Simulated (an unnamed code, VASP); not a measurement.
# GaS: VASP beside the unnamed code, part 2 of 2

Wanted: the spread between two codes on one cell, functional and k mesh. Of the first pair: The structure shown is the start of the unnamed-code relaxation below; VASP solves that cell, so the two are compared at the walk's first step.

VASP 6.6.1 and the unnamed code.

So far: Starting point; the unnamed code: relaxation, revPBE; VASP: single point, revPBE, start cell, pair 1.

## 3. VASP: single point, revPBE, start cell, pair 1 (continued)

Level of this step: revPBE; plane waves and PAW (Ga_d, S) (VASP).

Numbers of over 12 decimals in the logs are rounded to 6 here.

OUTCAR, selected parts (step 3):

```text
ion  position               nearest neighbor table
   1  0.000  0.000  0.282-   2 2.30   4 2.33   4 2.33   4 2.33
   2  0.000  0.000  0.352-   1 2.30   3 2.33   3 2.33   3 2.33
   3  0.667  0.667  0.385-   2 2.33   2 2.33   2 2.33
   4  0.667  0.667  0.248-   1 2.33   1 2.33   1 2.33

  LATTYP: Found a hexagonal cell.
 ALAT       =     3.5636379672
 C/A-ratio  =     9.1929526236

 Subroutine GETGRP returns: Found 12 space group operations
 (whereof  6 operations were pure point group operations)

The static configuration has the point symmetry C_3v.
 The point group associated with its full space group is D_3h.

 Found      8 irreducible k-points:

   k-points           NKPTS =      8   k-points in BZ     NKDIM =      8   number of bands    NBANDS=     25

   dimension x,y,z NGX =    24 NGY =   24 NGZ =  216
   dimension x,y,z NGXF=    48 NGYF=   48 NGZF=  432

   ENCUT  =  400.0 eV  29.40 Ry    5.42 a.u.   5.81  5.81 53.42*2*pi/ulx,y,z

   NELECT =      38.0000    total number of electrons

 k-points in reciprocal lattice and weights: Automatic mesh
   0.00000000  0.00000000  0.00000000       0.020
   0.14285714  0.00000000  0.00000000       0.122
   0.28571429 -0.00000000  0.00000000       0.122
   0.42857143 -0.00000000  0.00000000       0.122
   0.28571429  0.14285714  0.00000000       0.122
   0.42857143  0.14285714  0.00000000       0.245
  -0.42857143  0.14285714  0.00000000       0.122
  -0.42857143  0.28571429  0.00000000       0.122

 dipolmoment           0.000000      0.000000      0.000003 electrons x Angstroem

 average (electrostatic) potential at core
       1 -73.6548       2 -73.6548       3 -94.7972       4 -94.7972

 E-fermi :  -2.6276

 k-point     1 :       0.0000    0.0000    0.0000
  band No.  band energies     occupation
    ...
     15      -4.7260      2.00000
     16      -4.7260      2.00000
     17      -4.5957      2.00000
     18      -4.5956      2.00000
     19      -4.0095      2.00000
     20      -0.9492      0.00000
     21      -0.0110      0.00000
     22       1.4047      0.00000
     23       1.4047      0.00000
     24       1.8037      0.00000
    ...

 k-point     2 :       0.1429    0.0000    0.0000
  band No.  band energies     occupation
    ...
     15      -5.9477      2.00000
     16      -5.6997      2.00000
     17      -5.0440      2.00000
     18      -4.8701      2.00000
     19      -3.9216      2.00000
     20      -0.1062      0.00000
     21       0.2070      0.00000
     22       1.3197      0.00000
     23       1.7399      0.00000
     24       1.9760      0.00000
    ...

 k-point     3 :       0.2857   -0.0000    0.0000
  band No.  band energies     occupation
    ...
     15      -7.3867      2.00000
     16      -6.1239      2.00000
     17      -5.6335      2.00000
     18      -5.3912      2.00000
     19      -4.1969      2.00000
     20      -0.9271      0.00000
     21      -0.1683      0.00000
     22       1.6657      0.00000
     23       1.8928      0.00000
     24       2.0323      0.00000
    ...

  Total        2.4491291      2.4491304      4.5202100      0.0000004      0.0000000      0.0000000
  in kB       10.8907049     10.8907107     20.1003179      0.0000018      0.0000000      0.0000000
  external PRESSURE =      13.9605778 kB  Pullay stress =       0.0000000 kB

  energy-cutoff  :      400.00
  volume of cell :      360.30
      direct lattice vectors                 reciprocal lattice vectors
     3.563637000  0.000000000  0.000000000     0.280612195 -0.162011528  0.000000000
     1.781819000  3.086201000  0.000000000     0.000000000  0.324022965  0.000000000
     0.000000000  0.000000000 32.760355000     0.000000000  0.000000000  0.030524700

 POSITION                                       TOTAL-FORCE (eV/Angst)
 -----------------------------------------------------------------------------------
      0.00000      0.00000      9.22249         0.000000      0.000000     -1.231857
      0.00000      0.00000     11.52238         0.000000      0.000000      1.231857
      3.56364      2.05747     12.61252        -0.000000     -0.000000      0.405006
      3.56364      2.05747      8.13235        -0.000000     -0.000000     -0.405006
 -----------------------------------------------------------------------------------
    total drift:                                0.000282      0.000318      0.000027

  FREE ENERGIE OF THE ION-ELECTRON SYSTEM (eV)
  ---------------------------------------------------
  free  energy   TOTEN  =       -15.4070941717 eV

  energy  without entropy=      -15.4070941717  energy(sigma->0) =      -15.40709417

 vacuum level on the upper side and lower side of the slab         2.256         2.256

 total charge
# of ion       s       p       d       tot
------------------------------------------
    1        0.886   0.826  10.023  11.735
    2        0.886   0.826  10.023  11.735
    3        1.348   2.397   0.000   3.745
    4        1.348   2.397   0.000   3.745
--------------------------------------------------
tot          4.467   6.446  20.046  30.960

[... 3 further parts left out ...]
```

## 4. Comparison

Known differences besides the potentials themselves: the unnamed code cuts the interaction across the vacuum, VASP repeats the sheet with a dipole correction (LDIPOL); the cutoff is 420 eV in the unnamed code and 400 eV in VASP; the unnamed code makes its cores anew for this functional, VASP keeps those of its PBE data sets. Total energies have different zeros and are not compared.

Forces (eV/Å; atoms numbered as in POSCAR):

| atom | unnamed code x, y, z | VASP x, y, z |
| --- | --- | --- |
| Ga1 | 0.000, 0.000, -1.231 | 0.000, 0.000, -1.232 |
| Ga2 | 0.000, 0.000, 1.231 | 0.000, 0.000, 1.232 |
| S3 | 0.000, 0.000, 0.404 | 0.000, 0.000, 0.405 |
| S4 | 0.000, 0.000, -0.404 | 0.000, 0.000, -0.405 |

The forces differ by 0.3 meV/Å r.m.s., which is 0.1 % of the r.m.s. force of 0.529 eV/Å (both taken over all components). Where the cell holds vacuum, a pressure given here is an average over it and none of the material.

## 5. The unnamed code: relaxation, revPBE

This run makes the geometry at which the two programs are then compared.

The structure compared here is the end of the unnamed-code relaxation.

This is the run of step 2 again, met here at its other cell.

## 6. VASP: single point, revPBE, relaxed cell, pair 2

The same cell, functional, mesh and smearing now go to VASP, with its own data sets.

Input file INCAR:

```
SYSTEM = GaS
PREC = Accurate
ENCUT = 400
EDIFF = 1E-06
NELM = 120
ISMEAR = -1
SIGMA = 0.05
LREAL = .FALSE.
ALGO = Normal
GGA = RE
NBANDS = 25
LORBIT = 11
LWAVE = .FALSE.
LCHARG = .FALSE.
ISIF = 2
LDIPOL = .TRUE.
IDIPOL = 3
DIPOL = 0.5 0.5 0.317
LVHAR = .TRUE.
LASPH = .TRUE.
GGA_COMPAT = .FALSE.
EFERMI = MIDGAP
NELMDL = -8
```

Input file POSCAR:

```
GaS
1.0
    3.6640256243     -0.0000000059      0.0000000000
    1.8320128173      3.1731392678      0.0000000000
    0.0000000000      0.0000000000     32.7603554344
Ga S
2 2
Direct
    0.0000000000      0.0000000000      0.2786131819
    0.0000000000      0.0000000000      0.3546177732
    0.6666666667      0.6666666667      0.3876054191
    0.6666666667      0.6666666667      0.2456255359
```

Input file KPOINTS:

```
Automatic mesh
0
Gamma
7 7 1
0 0 0
```

The projector-augmented-wave data sets are Ga_d and S (PBE family, release 64).

Started as:

```sh
mpirun -np 1 vasp_std
```

What it wrote:

```text
[banner, memory and clock lines left out]
running    1 mpi-ranks, on    1 nodes
[...]
[... a notice as in an earlier step ...]

 LDA part: xc-table for (Slater+PW92), standard interpolation
 POSCAR, INCAR and KPOINTS ok, starting setup
[...]
entering main loop
       N       E                     dE             d eps       ncg     rms          rms(c)
DAV:   1     0.243595586844E+03    0.24360E+03   -0.14657E+04   456   0.109E+03
DAV:   2     0.163238163163E+02   -0.22727E+03   -0.21927E+03   504   0.253E+02
DAV:   3    -0.148743181328E+02   -0.31198E+02   -0.30972E+02   555   0.992E+01
DAV:   4    -0.160736956234E+02   -0.11994E+01   -0.11969E+01   592   0.219E+01
[...]
DAV:  23    -0.156104767919E+02   -0.54237E-05   -0.14485E-07   330   0.221E-03    0.220E-04
DAV:  24    -0.156104785238E+02   -0.17319E-05   -0.48527E-08   351   0.146E-03    0.227E-04
DAV:  25    -0.156104794111E+02   -0.88728E-06   -0.16572E-08   319   0.727E-04
   1 F= -.15610479E+02 E0= -.15610479E+02  d E =-.612293E-10
```

Parts of OUTCAR (step 6):

```text
  Total       -0.1528226     -0.1528226     -0.1028915     -0.0000000      0.0000000      0.0000000
  in kB       -0.6428385     -0.6428385     -0.4328066     -0.0000000      0.0000000      0.0000000
  external PRESSURE =      -0.5728279 kB  Pullay stress =       0.0000000 kB

 POSITION                                       TOTAL-FORCE (eV/Angst)
 -----------------------------------------------------------------------------------
      0.00000      0.00000      9.12747        -0.000000      0.000000      0.006540
      0.00000      0.00000     11.61740         0.000000     -0.000000     -0.006540
      3.66403      2.11543     12.69809         0.000000     -0.000000      0.008973
      3.66403      2.11543      8.04678         0.000000     -0.000000     -0.008973
 -----------------------------------------------------------------------------------
    total drift:                                0.000000      0.000000     -0.000889

  FREE ENERGIE OF THE ION-ELECTRON SYSTEM (eV)
  ---------------------------------------------------
  free  energy   TOTEN  =       -15.6104794111 eV

  energy  without entropy=      -15.6104794110  energy(sigma->0) =      -15.61047941

[... 1 part as in an earlier step ...]

[... 2 further parts left out ...]
[key lines of the parts left out:]
E-fermi :  -2.8292
```

## 7. Side by side

Compared:

| quantity | unnamed code | VASP | difference |
| --- | --- | --- | --- |
| gap on the k mesh (eV) | 2.250 | 2.261 | -0.011 |

The largest component of a force difference here is 9 meV/Å. A gap on the mesh is an upper bound, since the band edges may lie between its points. Where the cell holds vacuum, a pressure given here is an average over it and none of the material.

## 8. What came out

```
r.m.s. force difference (single point, revPBE, start cell, pair 1)           : 0.055 % of the r.m.s. force
difference in gap on the k mesh (single point, revPBE, relaxed cell, pair 2) : -0.011 eV
```

What this shows: The difference in gap on the k mesh is -0.011 eV (single point, revPBE, relaxed cell, pair 2), within the 0.08 eV picked in this series as the mark of a large difference. Such differences can come from data sets, numerical settings and the points named under the comparisons, not from the functional's error against experiment.

[Lines on the potential files, build, host, timing and source positions are cut from VASP's logs without a mark.]

[Logs are printed without paths, hosts, clocks, repeated set-up lines and the standing remarks that a program may print on its own settings, such as how far it seeks lower states.]

[Hosts, paths, dates, database ids (printed as entryN), source tags and the programs' standing remarks are cut or masked in the printed files.]

[VASP runs that did not converge can be left out without a line of their own.]
